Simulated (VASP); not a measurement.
## CsHgF₃ in VASP 6.6.1, single-point calculation

INCAR

```
NELMDL = -12
ISMEAR = -1
NSW = 0
NBANDS = 29
GGA = PE
ISIF = 2
LCHARG = .FALSE.
LREAL = .FALSE.
PREC = Accurate
NELM = 120
ENCUT = 520
EDIFF = 1E-7
SIGMA = 0.02
IBRION = -1
LWAVE = .FALSE.
LASPH = .FALSE.
```

KPOINTS

```
KPOINTS created by Atomic Simulation Environment
0
Gamma
6 6 6
0 0 0
```

POSCAR

```
Cs Hg F
 1.0000000000000000
     4.5853701826819844   -0.0000000000000000    0.0000000000000000
    -0.0000000000000000    4.5853701826819844   -0.0000000000000000
     0.0000000000000000   -0.0000000000000000    4.5853701826819844
 Cs  Hg  F
   1   1   3
Cartesian
  0.0000000000000000  0.0000000000000000 -0.0000000000000000
  2.2926850913409922  2.2926850913409922  2.2926850913409922
  0.0000000000000000  2.2926850913409922  2.2926850913409922
  2.2926850913409922 -0.0000000000000000  2.2926850913409922
  2.2926850913409922  2.2926850913409922  0.0000000000000000
```

The recommended PBE PAW datasets give the neutral cell 42 valence electrons.

Command

```
mpirun -np 1 vasp_std
```

OSZICAR

```
N       E                     dE             d eps       ncg     rms          rms(c)
DAV:   1     0.321427093341E+03    0.32143E+03   -0.22576E+04  1160   0.138E+03
DAV:   2     0.820155265706E+00   -0.32061E+03   -0.30938E+03  1365   0.329E+02
DAV:   3    -0.191531418686E+02   -0.19973E+02   -0.19864E+02  1333   0.853E+01
DAV:   4    -0.193070395091E+02   -0.15390E+00   -0.15385E+00  1278   0.817E+00
DAV:   5    -0.193080042825E+02   -0.96477E-03   -0.96474E-03  1346   0.619E-01
DAV:   6    -0.193080135555E+02   -0.92730E-05   -0.92728E-05  1330   0.582E-02
DAV:   7    -0.193080136645E+02   -0.10902E-06   -0.10890E-06  1359   0.564E-03
DAV:   8    -0.193080136658E+02   -0.12733E-08   -0.14931E-08   942   0.647E-04
DAV:   9    -0.193080136661E+02   -0.29922E-09   -0.15201E-09   834   0.168E-04
DAV:  10    -0.193080136661E+02   -0.72760E-11   -0.35659E-10   773   0.717E-05
...
DAV:  15    -0.163428378743E+02    0.32247E-01   -0.40298E-01  1291   0.485E+00    0.130E+00
DAV:  16    -0.163155742990E+02    0.27264E-01   -0.11139E-01  1381   0.295E+00    0.161E-01
DAV:  17    -0.163168321081E+02   -0.12578E-02   -0.10554E-02  1185   0.868E-01    0.177E-01
DAV:  18    -0.163168807569E+02   -0.48649E-04   -0.15815E-04  1364   0.126E-01    0.735E-02
DAV:  19    -0.163170573759E+02   -0.17662E-03   -0.18865E-04  1195   0.111E-01    0.682E-03
DAV:  20    -0.163170615765E+02   -0.42006E-05   -0.22588E-05  1282   0.451E-02    0.168E-02
DAV:  21    -0.163170607763E+02    0.80024E-06   -0.22975E-06  1272   0.182E-02    0.218E-03
DAV:  22    -0.163170606655E+02    0.11073E-06   -0.28648E-07  1063   0.362E-03    0.387E-04
DAV:  23    -0.163170606814E+02   -0.15872E-07   -0.27217E-08   615   0.166E-03
   1 F= -.16317061E+02 E0= -.16317061E+02  d E =-.272972E-08
```

From OUTCAR

```
k-points           NKPTS =     20   k-points in BZ     NKDIM =     20   number of bands    NBANDS=     29

   NELECT =      42.0000    total number of electrons

   dimension x,y,z NGX =    36 NGY =   36 NGZ =   36
   dimension x,y,z NGXF=    72 NGYF=   72 NGZF=   72

  energy-cutoff  :      520.00
  volume of cell :       96.41
      direct lattice vectors                 reciprocal lattice vectors
     4.585370183  0.000000000  0.000000000     0.218084900  0.000000000  0.000000000
     0.000000000  4.585370183  0.000000000     0.000000000  0.218084900  0.000000000
     0.000000000  0.000000000  4.585370183     0.000000000  0.000000000  0.218084900

 k-points in reciprocal lattice and weights: KPOINTS created by Atomic Simulation Env
   0.00000000  0.00000000  0.00000000       0.005
   0.16666667  0.00000000  0.00000000       0.028
   0.33333333  0.00000000  0.00000000       0.028
   0.50000000  0.00000000  0.00000000       0.014
   0.16666667  0.16666667  0.00000000       0.056
   0.33333333  0.16666667  0.00000000       0.111
   0.50000000  0.16666667  0.00000000       0.056
   0.33333333  0.33333333  0.00000000       0.056
   ...

 E-fermi :   0.0540

 k-point     1 :       0.0000    0.0000    0.0000
  band No.  band energies     occupation
      1     -21.6936      2.00000
      2     -21.4104      2.00000
      3     -21.4104      2.00000
      4     -19.3434      2.00000
      5      -6.3511      2.00000
      6      -6.3511      2.00000
      7      -6.3511      2.00000
      8      -4.6946      2.00000
      9      -4.6946      2.00000
     10      -4.6946      2.00000
     11      -4.2051      2.00000
     12      -4.2051      2.00000
     13      -3.8927      2.00000
     14      -3.8927      2.00000
     15      -3.8927      2.00000
     16      -2.6077      2.00000
     17      -2.6077      2.00000
     18      -2.6077      2.00000
     19      -2.3647      2.00000
     20      -2.3647      2.00000
     21      -2.3647      2.00000
     22       0.3473      0.00000
     23       6.3549      0.00000
     24       6.3549      0.00000
     25       7.6609      0.00000
     26       9.0327      0.00000
     27       9.0327      0.00000
     28       9.0327      0.00000
     29      10.7523      0.00000

 k-point     2 :       0.1667    0.0000    0.0000
  band No.  band energies     occupation
      1     -21.6670      2.00000
      2     -21.4122      2.00000
      3     -21.4104      2.00000
      4     -19.3508      2.00000
      5      -6.3826      2.00000
      6      -6.3322      2.00000
      7      -6.3322      2.00000
      8      -5.1873      2.00000
      9      -4.7410      2.00000
     10      -4.7410      2.00000
     11      -4.6932      2.00000
     12      -4.2045      2.00000
     13      -3.9086      2.00000
     14      -3.9086      2.00000
     15      -3.1033      2.00000
     16      -2.6400      2.00000
     17      -2.5802      2.00000
     18      -2.5802      2.00000
     19      -2.4852      2.00000
     20      -2.3448      2.00000
     21      -2.3448      2.00000
     22       0.9132      0.00000
     23       6.5237      0.00000
     24       6.6016      0.00000
     25       7.7668      0.00000
     26       8.7562      0.00000
     27       8.7562      0.00000
     28       9.0598      0.00000
     29      10.9105      0.00000

 ...

  Total        1.9392800      1.9392800      1.9392800      0.0000000      0.0000000     -0.0000000
  in kB       32.2275950     32.2275950     32.2275950      0.0000000      0.0000000     -0.0000000
  external PRESSURE =      32.2275950 kB  Pullay stress =       0.0000000 kB

 POSITION                                       TOTAL-FORCE (eV/Angst)
 -----------------------------------------------------------------------------------
      0.00000      0.00000      0.00000         0.000000      0.000000      0.000000
      2.29269      2.29269      2.29269         0.000000      0.000000      0.000000
      0.00000      2.29269      2.29269         0.000000      0.000000      0.000000
      2.29269      0.00000      2.29269         0.000000      0.000000      0.000000
      2.29269      2.29269      0.00000         0.000000      0.000000      0.000000
 -----------------------------------------------------------------------------------
    total drift:                                0.000000      0.000000      0.000000

  FREE ENERGIE OF THE ION-ELECTRON SYSTEM (eV)
  ---------------------------------------------------
  free  energy   TOTEN  =       -16.3170606814 eV

  energy  without entropy=      -16.3170606787  energy(sigma->0) =      -16.31706068
```

It converged. Results: gap between bands v and c on the k mesh 0.64 eV; least direct gap on the k mesh 2.71 eV; pressure 3.2 GPa. Band v is the last that the valence electrons fill when counted band by band, and c is the next.

On sound settings PBE gives a gap of 0.64 eV on its mesh and a pressure of 3.2 GPa for the intended cell.

The run took about 66 s on one core of a shared host (Intel Xeon Platinum 8488C) and held 0.23 GiB at most.
